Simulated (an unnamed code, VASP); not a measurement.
**Cross-check of TaN between VASP and the unnamed code**

Wanted: the spread between two codes on one cell, functional and k mesh. The cell is taken from a series of runs on this material, whose earlier steps may have relaxed, scaled, displaced or heated it; both programs get it as it stands.

Calculated with the unnamed code; plane waves, with VASP 6.6.1 beside it; PBEsol.

**1. The structure**

It takes space group R-3m (No. 166, trigonal). The conventional cell has a = 3.124 Å, b = 3.124 Å, c = 7.465 Å, α = 90.00°, β = 90.00°, γ = 120.00°. N has 6 Ta at 2.19 Å nearest. Nearest to Ta lie 6 N at 2.19 Å. Farther neighbours and most contacts between anions are not listed.

As a file:

```xyz
2
Lattice="-0.0361 2.1731 2.1731 2.1731 -0.0361 2.1731 2.1731 2.1731 -0.0361" Properties=species:S:1:pos:R:3 pbc="T T T"
N     0.0000    0.0000    0.0000
Ta    2.1551    2.1551    2.1551
```

**2. VASP: zone-centre phonons, PBEsol**

Second derivatives magnify differences that forces hide, and they need a tight electronic threshold.

Lines of VASP's logs that name or quote its potential files are left out.

INCAR

```
SYSTEM = TaN
PREC = Accurate
ENCUT = 600
EDIFF = 1E-08
NELM = 120
ISMEAR = 1
SIGMA = 0.2
LREAL = .FALSE.
ALGO = Normal
GGA = PS
NBANDS = 14
LASPH = .TRUE.
LORBIT = 11
LWAVE = .FALSE.
LCHARG = .FALSE.
ISIF = 2
IBRION = 8
GGA_COMPAT = .FALSE.
KPAR = 2
```

POSCAR

```
TaN
1.0
   -0.0361366892      2.1731309725      2.1731309725
    2.1731309725     -0.0361366892      2.1731309725
    2.1731309725      2.1731309725     -0.0361366892
N Ta
1 1
Direct
    0.0000000000      0.0000000000      0.0000000000
    0.5000000000      0.5000000000      0.5000000000
```

KPOINTS

```
Automatic mesh
0
Gamma
16 16 16
0 0 0
```

The projector-augmented-wave data sets are N and Ta_pv (PBE family, release 64).

Launch:

```console
$ mpirun -np 2 vasp_std
```

Numbers of over 12 decimals in the logs are rounded to 6 here.

What it wrote:

```text
[banner, memory and clock lines left out]
running    2 mpi-ranks, on    1 nodes
 distrk:  each k-point on    1 cores,    2 groups
 distr:  one band on    1 cores,    1 groups

 POSCAR found type information on POSCAR N Ta
 POSCAR found :  2 types and       2 ions
|                                                                             |
|               ----> ADVICE to this user running VASP <----                  |
|                                                                             |
|     You enforced a specific xc type in the INCAR file but a different       |
|     [... a line on the potential file left out ...]
|     I HOPE YOU KNOW WHAT YOU ARE DOING!                                     |
|                                                                             |

 LDA part: xc-table for (Slater+PW92), standard interpolation
 POSCAR, INCAR and KPOINTS ok, starting setup
 FFT: planning ... GRIDC
 FFT: planning ... GRID_SOFT
 FFT: planning ... GRID
 WAVECAR not read
 entering main loop
       N       E                     dE             d eps       ncg     rms          rms(c)
DAV:   1     0.974441716505E+02    0.97444E+02   -0.97684E+03 11698   0.135E+03
DAV:   2    -0.225847858150E+02   -0.12003E+03   -0.11307E+03 14184   0.343E+02
DAV:   3    -0.259826569978E+02   -0.33979E+01   -0.33539E+01 13912   0.546E+01
DAV:   4    -0.260014709648E+02   -0.18814E-01   -0.18801E-01 13376   0.411E+00
DAV:   5    -0.260015891423E+02   -0.11818E-03   -0.11817E-03 13786   0.305E-01    0.248E+01
DAV:   6    -0.233335352974E+02    0.26681E+01   -0.57246E+00 13954   0.277E+01    0.104E+01
DAV:   7    -0.232484807924E+02    0.85055E-01   -0.38570E-01 14496   0.602E+00    0.713E+00
DAV:   8    -0.232141076031E+02    0.34373E-01   -0.13859E-01 14112   0.344E+00    0.153E+00
DAV:   9    -0.232094796643E+02    0.46279E-02   -0.13730E-02 13068   0.104E+00    0.371E-01
DAV:  10    -0.232093393606E+02    0.14030E-03   -0.53232E-04 15972   0.286E-01    0.127E-01
DAV:  11    -0.232093013649E+02    0.37996E-04   -0.68699E-05 13302   0.869E-02    0.188E-02
DAV:  12    -0.232093012924E+02    0.72432E-07   -0.36934E-06 15462   0.201E-02    0.185E-03
DAV:  13    -0.232093011667E+02    0.12579E-06   -0.12746E-07 12852   0.316E-03    0.677E-04
DAV:  14    -0.232093011556E+02    0.11089E-07   -0.40301E-09 10032   0.834E-04    0.372E-04
DAV:  15    -0.232093011477E+02    0.78426E-08   -0.73884E-10  6768   0.400E-04
   1 F= -.23209301E+02 E0= -.23208887E+02  d E =-.124192E-02
 Linear response reoptimize wavefunctions to high precision
DAV:   1    -0.232093011477E+02   -0.19782E-10   -0.56599E-11  8946   0.848E-05
 Linear response DOF=           2
 Linear response progress:
  Degree of freedom:   1/  2
       N       E                     dE             d eps       ncg     rms          rms(c)
RMM:   1    -0.235050824920E+00   -0.23505E+00    0.15324E-01 68385   0.297E+00
RMM:   2    -0.231017007891E+00    0.40338E-02   -0.40453E-03 52249   0.518E-01    0.147E-01
RMM:   3    -0.231895244825E+00   -0.87824E-03   -0.84135E-04 47636   0.180E-01    0.752E-02
RMM:   4    -0.233206513468E+00   -0.13113E-02   -0.41929E-04 48443   0.125E-01    0.225E-02
RMM:   5    -0.233303551366E+00   -0.97038E-04   -0.20303E-05 55189   0.353E-02    0.256E-03
RMM:   6    -0.233302228104E+00    0.13233E-05   -0.19880E-06 55333   0.753E-03    0.991E-04
RMM:   7    -0.233292807736E+00    0.94204E-05   -0.18775E-07 55644   0.220E-03    0.399E-04
RMM:   8    -0.233294205434E+00   -0.13977E-05   -0.31339E-08 59236   0.770E-04    0.128E-04
RMM:   9    -0.233293289826E+00    0.91561E-06   -0.59197E-10 58868   0.265E-04    0.291E-05
RMM:  10    -0.233293021147E+00    0.26868E-06   -0.38355E-09 63134   0.890E-05    0.162E-05
RMM:  11    -0.233293028641E+00   -0.74942E-08   -0.48838E-09 62580   0.258E-05    0.817E-06
 first order change of Fermi-energy  -0.95782E-04
 force on displaced ion       1 direction 1 :  -7.806   0.178   0.178
 Linear response progress:
  Degree of freedom:   2/  2
       N       E                     dE             d eps       ncg     rms          rms(c)
RMM:   1    -0.136449446992E+00   -0.13645E+00    0.11505E+01 32050   0.246E+01
RMM:   2    -0.165284176540E+00   -0.28835E-01   -0.26751E-02 48711   0.149E+00    0.111E-01
RMM:   3    -0.164548763111E+00    0.73541E-03   -0.20105E-03 57300   0.289E-01    0.508E-02
RMM:   4    -0.164047970511E+00    0.50079E-03   -0.18274E-04 61988   0.919E-02    0.187E-02
RMM:   5    -0.163842477935E+00    0.20549E-03   -0.17495E-05 62105   0.250E-02    0.476E-03
RMM:   6    -0.163829178587E+00    0.13299E-04   -0.26436E-06 59714   0.864E-03    0.848E-04
RMM:   7    -0.163826056387E+00    0.31222E-05   -0.74866E-07 62970   0.250E-03    0.345E-04
RMM:   8    -0.163827747946E+00   -0.16916E-05   -0.44276E-07 65809   0.879E-04    0.871E-05
RMM:   9    -0.163828549328E+00   -0.80138E-06   -0.40281E-07 64698   0.334E-04    0.451E-05
RMM:  10    -0.163829132749E+00   -0.58342E-06   -0.24171E-07 58068   0.211E-04    0.729E-06
RMM:  11    -0.163829132909E+00   -0.16035E-09   -0.12339E-07 68597   0.934E-05    0.706E-06
RMM:  12    -0.163829143752E+00   -0.10843E-07   -0.64700E-08 62197   0.483E-05    0.101E-06
RMM:  13    -0.163829147469E+00   -0.37166E-08   -0.35781E-08 60390   0.266E-05    0.883E-07
 first order change of Fermi-energy   0.37198E-03
 force on displaced ion       2 direction 1 :  -7.804   0.177   0.177
 Linear response finished
```

OUTCAR, selected parts (step 2):

```text
ion  position               nearest neighbor table
   1  0.000  0.000  0.000-   2 2.19   2 2.19   2 2.19   2 2.19   2 2.19   2 2.19
   2  0.500  0.500  0.500-   1 2.19   1 2.19   1 2.19   1 2.19   1 2.19   1 2.19

  LATTYP: Found a trigonal (rhomboedric) cell.
 ALAT       =     3.0734837412
 COS(alpha) =     0.4833043193

 Subroutine GETGRP returns: Found 12 space group operations
 (whereof 12 operations were pure point group operations)

The static configuration has the point symmetry D_3d.

 Found    417 irreducible k-points:

   k-points           NKPTS =    417   k-points in BZ     NKDIM =    417   number of bands    NBANDS=     14

   dimension x,y,z NGX =    28 NGY =   28 NGZ =   28
   dimension x,y,z NGXF=    56 NGYF=   56 NGZF=   56

   ENCUT  =  600.0 eV  44.10 Ry    6.64 a.u.   6.14  6.14  6.14*2*pi/ulx,y,z

   NELECT =      16.0000    total number of electrons

 k-points in reciprocal lattice and weights: Automatic mesh
   0.00000000  0.00000000  0.00000000       0.000
   0.06250000 -0.00000000 -0.00000000       0.001
   0.12500000 -0.00000000 -0.00000000       0.001
   0.18750000 -0.00000000 -0.00000000       0.001
   0.25000000 -0.00000000 -0.00000000       0.001
   0.31250000  0.00000000  0.00000000       0.001
   0.37500000 -0.00000000 -0.00000000       0.001
   0.43750000 -0.00000000 -0.00000000       0.001
   0.50000000 -0.00000000 -0.00000000       0.001
[...]
-0.43750000  0.50000000  0.43750000       0.001
   0.50000000  0.50000000  0.50000000       0.000

 average (electrostatic) potential at core
       1 -61.2379       2 -34.4630

  Total       -0.0862197     -0.0862197     -0.0862197      0.1159212      0.1159212      0.1159212
  in kB       -6.5664481     -6.5664481     -6.5664481      8.8285027      8.8285027      8.8285027
  external PRESSURE =      -6.5664481 kB  Pullay stress =       0.0000000 kB

  energy-cutoff  :      600.00
  volume of cell :       21.04
      direct lattice vectors                 reciprocal lattice vectors
    -0.036136689  2.173130973  2.173130973    -0.224421848  0.228216833  0.228216833
     2.173130973 -0.036136689  2.173130973     0.228216833 -0.224421848  0.228216833
     2.173130973  2.173130973 -0.036136689     0.228216833  0.228216833 -0.224421848

 POSITION                                       TOTAL-FORCE (eV/Angst)
 -----------------------------------------------------------------------------------
      0.00000      0.00000      0.00000         0.000000     -0.000000      0.000000
      2.15506      2.15506      2.15506        -0.000000      0.000000     -0.000000
 -----------------------------------------------------------------------------------
    total drift:                                0.000000      0.000000      0.000000

 Eigenvectors and eigenvalues of the dynamical matrix
 ----------------------------------------------------

   1 f  =   12.253848 THz    76.993195 2PiTHz  408.744356 cm-1    50.677819 meV
             X         Y         Z           dx          dy          dz
      0.000000  0.000000  0.000000    -0.675533    0.686836   -0.011303
      2.155063  2.155063  2.155063     0.187862   -0.191005    0.003143

   2 f  =   12.253848 THz    76.993195 2PiTHz  408.744356 cm-1    50.677819 meV
             X         Y         Z           dx          dy          dz
      0.000000  0.000000  0.000000    -0.403070   -0.383493    0.786564
      2.155063  2.155063  2.155063     0.112091    0.106647   -0.218739

   3 f  =   11.836234 THz    74.369254 2PiTHz  394.814280 cm-1    48.950710 meV
             X         Y         Z           dx          dy          dz
      0.000000  0.000000  0.000000     0.556231    0.556231    0.556231
      2.155063  2.155063  2.155063    -0.154727   -0.154727   -0.154727

   4 f/i=    0.000055 THz     0.000346 2PiTHz    0.001835 cm-1     0.000228 meV
             X         Y         Z           dx          dy          dz
      0.000000  0.000000  0.000000     0.154727    0.154727    0.154727
      2.155063  2.155063  2.155063     0.556231    0.556231    0.556231

   5 f/i=    0.000810 THz     0.005089 2PiTHz    0.027014 cm-1     0.003349 meV
             X         Y         Z           dx          dy          dz
      0.000000  0.000000  0.000000     0.154240   -0.211470    0.057230
      2.155063  2.155063  2.155063     0.554633   -0.760426    0.205793

   6 f/i=    0.000810 THz     0.005089 2PiTHz    0.027014 cm-1     0.003349 meV
             X         Y         Z           dx          dy          dz
      0.000000  0.000000  0.000000    -0.155134   -0.056009    0.211143
      2.155063  2.155063  2.155063    -0.557847   -0.201402    0.759249

 ELASTIC MODULI CONTR FROM IONIC RELAXATION (kBar)
 Direction    XX          YY          ZZ          XY          YZ          ZX
 --------------------------------------------------------------------------------
 XX           0.0000      0.0000      0.0000      0.0000      0.0000      0.0000
 YY           0.0000      0.0000      0.0000      0.0000      0.0000      0.0000
 ZZ           0.0000      0.0000      0.0000      0.0000      0.0000      0.0000
 XY           0.0000      0.0000      0.0000      0.0000      0.0000      0.0000
 YZ           0.0000      0.0000      0.0000      0.0000      0.0000      0.0000
 ZX           0.0000      0.0000      0.0000      0.0000      0.0000      0.0000
 --------------------------------------------------------------------------------
```

**3. The unnamed code: zone-centre phonons, PBEsol**

The unnamed code runs on its PAW soft_1 files.

The same cell, functional, mesh and smearing now go to the unnamed code, which takes its cutoff from its data sets.

input.yaml

```yaml
crystal:
  lattice:
    - [-0.0361366892, 2.1731309725, 2.1731309725]
    - [2.1731309725, -0.0361366892, 2.1731309725]
    - [2.1731309725, 2.1731309725, -0.0361366892]
  atoms:
    - { symbol: "N", position: [0.0, 0.0, 0.0] }
    - { symbol: Ta, position: [0.5, 0.5, 0.5] }
kpoints:
  mp_grid: { grid: [16, 16, 16] }
hamiltonian:
  xc: pbesol
  pseudopotentials: { kind: paw, paw: { folder: soft_1 }, xc_functional: pbe }
scf:
  occupations: { method: methfessel_paxton, width: 0.2 }
output:
  eigenvalues: true
phonons:
  method: dfpt
```

Launch:

```console
$ dft run input.yaml --threads 4 --pin off --max-ram 10240MiB --backend cpu --events-out ev --progress --plain --runs-dir out
```

What it wrote:

```text
Engine: dft, x86_64-unknown-linux-gnu
Pseudopotentials: kind: paw
Pseudopotential: N, paw, valence charge 5, recommended cutoff 420 eV (normal), soft_1/N.paw
Pseudopotential: Ta, paw, valence charge 13, recommended cutoff 420 eV (normal), soft_1/Ta.paw
Functional definition: PBEsol
  exchange = pbesol_x
  correlation = pbesol_c
Crystal: 2 atoms, lattice volume = 21.037 Å³
Basis set: ecut = 420 eV, 411 PW (Γ), exchange–correlation on 48×48×48 points (8 copies of the dense FFT grid, shifted against one another)
Bands: 13, of which v1, the nominal top of the filled ones, is band 9 counted from 1 (8 counted from 0)
Symmetry: 12 space group operations
k-points: 1098 of 4096 (irreducible under 2 space group operations, time reversal used)
Non-local potential: N, projectors of the file, l = 0: 2, l = 1: 2, l = 2: 1
Non-local potential: Ta, projectors of the file, l = 0: 3, l = 1: 2, l = 2: 2, l = 3: 1
PAW form: soft (Blöchl's): semilocal exchange-correlation on the pseudo side does not see the compensation charge
PAW frozen core: N, regenerated for the run's functional, and the local potential with it (the file was generated under x = pbe(κ = 0.804, μ = 0.219515), c = pbe(β = 0.066725))
PAW frozen core: Ta, regenerated for the run's functional, and the local potential with it (the file was generated under x = pbe(κ = 0.804, μ = 0.219515), c = pbe(β = 0.066725))
PAW one-centre angular grid: N, 110 points (default); XC on 64 Gauss nodes
PAW one-centre angular grid: Ta, 590 points (default); XC on 64 Gauss nodes
Initial density: superposition of atomic densities (chi_scale 0.1, normalization cell, long waves kept (reshape's long-wave potential 0.00 eV rms))
Initial wavefunctions: pseudopotential atomic-orbital guess
Functional: x = pbesol(κ = 0.804, μ = 0.123457), c = pbesol(β = 0.046)
SCF iter   1: F=—  HF=-10188.063585 eV  |F-HF|=—  |Δ(HF+E_count)|=         —  Δρ=4.78e-2  dr2=4.68e-1  ethr=3.10e-3  ⟨swp⟩=5.0  Hψ=151852  notcnv=0
automatic band count: the SCF goes on with 17 bands, as 13 were too few: the levels above may hold too much charge
preconditioner: auto → none  [metal: Δε(μ)=0.008 eV  Ē_g=15.925 eV  σ=0.200 eV  W_gap=0.03  n_scr=8 (ndim 8)  ℏωp=25.6 eV  f_vac=0.000  D(μ)=0.86/eV (n_scr^D=8)  sad-step TF]
SCF iter   2: F=—  HF=-10188.037986 eV  |F-HF|=—  |Δ(HF+E_count)|=   2.56e-2  S|Δr|=    0.00e0  Δρ=3.40e-2  dr2=2.75e-1  ethr=2.60e-3  ⟨swp⟩=1.0  Hψ=27450  notcnv=0
SCF iter   3: F=—  HF=-10187.976612 eV  |F-HF|=—  |Δ(HF+E_count)|=   6.14e-2  S|Δr|=    0.00e0  Δρ=3.05e-3  dr2=4.26e-4  ethr=1.53e-3  ⟨swp⟩=2.5  Hψ=24659  notcnv=0
SCF iter   4: F=—  HF=-10187.976913 eV  |F-HF|=—  |Δ(HF+E_count)|=   3.01e-4  S|Δr|=    0.00e0  Δρ=5.83e-4  dr2=8.28e-5  ethr=2.37e-6  ⟨swp⟩=2.6  Hψ=32891  notcnv=0  defer=1214
SCF iter   5: F=—  HF=-10187.976898 eV  |F-HF|=—  |Δ(HF+E_count)|=   1.46e-5  S|Δr|=    0.00e0  Δρ=4.86e-5  dr2=3.75e-7  ethr=4.60e-7  ⟨swp⟩=2.0  Hψ=19653  notcnv=0  defer=1214
SCF iter   6: F=—  HF=-10187.976898 eV  |F-HF|=—  |Δ(HF+E_count)|=   6.64e-7  S|Δr|=    0.00e0  Δρ=9.45e-6  dr2=6.44e-9  ethr=2.08e-9  ⟨swp⟩=2.4  Hψ=25017  notcnv=0  defer=1396
SCF iter   7: F=—  HF=-10187.976898 eV  |F-HF|=—  |Δ(HF+E_count)|=  4.82e-10  S|Δr|=    0.00e0  Δρ=1.11e-6  dr2=6.63e-11  ethr=3.58e-11  ⟨swp⟩=2.2  Hψ=26176  notcnv=0  defer=1396
SCF iter   8: F=-10187.976898 eV  HF=-10187.976898 eV  |F-HF|=3.64e-12  |Δ(HF+E_count)|=  4.00e-11  S|Δr|=    0.00e0  Δρ=6.60e-8  dr2=6.45e-13  ethr=1.00e-12  ⟨swp⟩=9.1  Hψ=81405  notcnv=0
SCF 1 converged in 8 iterations: F = -10187.976898 eV  dr2 = 6.45e-13
  greatest PAW one-centre occupation: 0.999 electrons in one spin orbital (limit 2), on the Ta atom at site 1 (counted from 0), in its partial waves of l = 0
DFPT response loops at Γ: preconditioner auto → Kerker (q_TF=auto, 2.658 Å⁻¹) (partly filled bands, converged f_vac=0.000); β = 1.00, the filter's whole step (`scf.mixing.beta` (0.50) is not read by the response loops under this deck's `scf.mixing.preconditioner`; to damp them name `kerker` or `kerker_dos`, under which they read `scf.mixing.beta`, and type it under 1.00, their step now; both keys bind the ground state too); Broyden in place of MSR1
SCF converged after 8 iterations
Stability not checked: this state was not tested for a lower state beside it, because cold or Methfessel-Paxton smearing, or corrected tetrahedra, fill the levels in a way that the test cannot read (fill_not_monotonic; see scf.lower_state_search)
Free energy (F): -10187.976898 eV
Harris-Foulkes:  -10187.976898 eV  (|F-HF|=3.64e-12)
Internal energy: -10187.975674 eV  (E = F + TS)
E sigma→0 (E₀):  -10187.976592 eV
Entropy (-TS):   -0.001223 eV (-0.612 meV/atom)
Fermi energy:    21.652795 eV
Step filling:    the computed levels leave a gap of 0.0000 eV = 0.0 smearing widths at the electron count; against every level under it full and every level over it empty, smearing changes F+E_penalty+E_count by -0.564 meV and its σ→0 estimate by -0.258 meV
--- Per-component energies (eV) ---
  E_band       = -44.543037
  E_kinetic    = 525.286357
  E_local      = -563.246731  (includes V_loc(G=0)·N_el)
  E_nonlocal   = 26.460789
  E_hartree    = 201.390476
  E_xc         = -379.254229
  E_vxc        = -310.553450  (∫ρ·V_xc dr)
  E_paw        = -8304.684723  (= ΣΔE_a)
  E_vpaw       = -125.271880  (= ΣTr[D̂ρ^β])
  E_aug_tail   = 0.000928  (compensation charges beyond the density's cutoff)
  E_ewald      = -1694.170355
  E_core_change = 0.241812  (= ΣΔE_core)
  E_smearing   = -0.001223  (= −TS)
  E_closure    = -0.000000  (closes the sum)
  Σ components = -10187.976898   (vs F -10187.976898, Δ=0.00e0)
--- Band table (eV; the first three rows and the last of 1098) ---
  k-point 0: bands = [... 5 lower, 17.7816, 17.7816, 17.9218, 19.3808, 19.3808, 19.7787, 21.7235, 21.7235, ... 4 higher]
  k-point 1: bands = [... 5 lower, 17.2627, 17.4246, 17.5740, 19.5543, 19.6308, 19.9419, 22.1159, 22.1185, ... 4 higher]
  k-point 2: bands = [... 5 lower, 16.2148, 16.6990, 16.8732, 19.9338, 20.0191, 20.2946, 23.0757, 23.0775, ... 4 higher]
  k-point 1097: bands = [... 5 lower, 11.2101, 13.8536, 13.8536, 23.7702, 23.7702, 23.8234, 25.3695, 29.4874, ... 4 higher]
--- Phonons (Γ-DFPT): 2 representative perturbations + reference, on 1098 of 4096 k-points (Σ response iterations 6) ---
  k mesh reduced under 2 symmetry operations, with k and −k counted as one. Each operation leaves every solved perturbation unchanged. A smaller set is not used because it would not reduce the number of displacements times k-points to solve
  ASR residual: 4.388e-5 → 0.000e0 eV/Å²; symmetrization residual: 8.001e-7 eV/Å²
  ASR residual per site (eV/Å²): 4.39e-5 1.56e-5
  Γ frequencies (cm⁻¹): 0.00 0.00 0.00 394.00 407.74 407.74
  non-analytic LO–TO correction: not included (Born effective charges unavailable; polar crystals: no LO–TO splitting at Γ)
```

The job ended after 17 s (4 threads of Intel Xeon Platinum 8488C (Sapphire Rapids), shared host; peak memory 1.3 GiB).

Reading the cycles: dr2 is the Hartree energy of the density residual (eV), the measure of convergence; HF is the Harris–Foulkes estimate of the energy, which meets the free energy F at convergence.

**4. Comparison**

Known differences besides the potentials themselves: the data sets hold 18 valence electrons in the unnamed code (on its PAW soft_1 files) and 16 in VASP; the cutoff is 420 eV in the unnamed code and 600 eV in VASP; the unnamed code makes its cores anew for this functional, VASP keeps those of its PBE data sets. Total energies have different zeros and are not compared.

Both answers:

```
                  quantity  unnamed  VASP  difference
     optical mode 1 (cm⁻¹)   394.0  394.8     -0.21 %
optical mode 2 to 3 (cm⁻¹)   407.7  408.7     -0.25 %
```

Modes are paired by rising frequency, not by their patterns, so a pair may set unlike modes beside each other; they are those without the splitting of longitudinal modes.

**5. Outcome**

```json
{"r.m.s. difference of the optical zone-centre modes, each program's sorted by frequency (zone-centre phonons, PBEsol)": "0.95 cm⁻¹"}
```

**Reading.** The r.m.s. difference of the optical zone-centre modes, each program's sorted by frequency is 0.95 cm⁻¹ (zone-centre phonons, PBEsol). The data sets hold unlike numbers of valence electrons (18 in the unnamed code and 16 in VASP), so part of the differences may come from the potentials. Such differences can come from data sets, numerical settings and the points named under the comparisons, not from the functional's error against experiment.

[Lines on the potential files, build, host, timing and source positions are cut from VASP's logs without a mark.]

[Logs are printed without paths, hosts, clocks, repeated set-up lines and the standing remarks that a program may print on its own settings, such as how far it seeks lower states.]

[Hosts, paths, dates, database ids (printed as entryN), source tags and the programs' standing remarks are cut or masked in the printed files.]

[VASP runs that did not converge can be left out without a line of their own.]
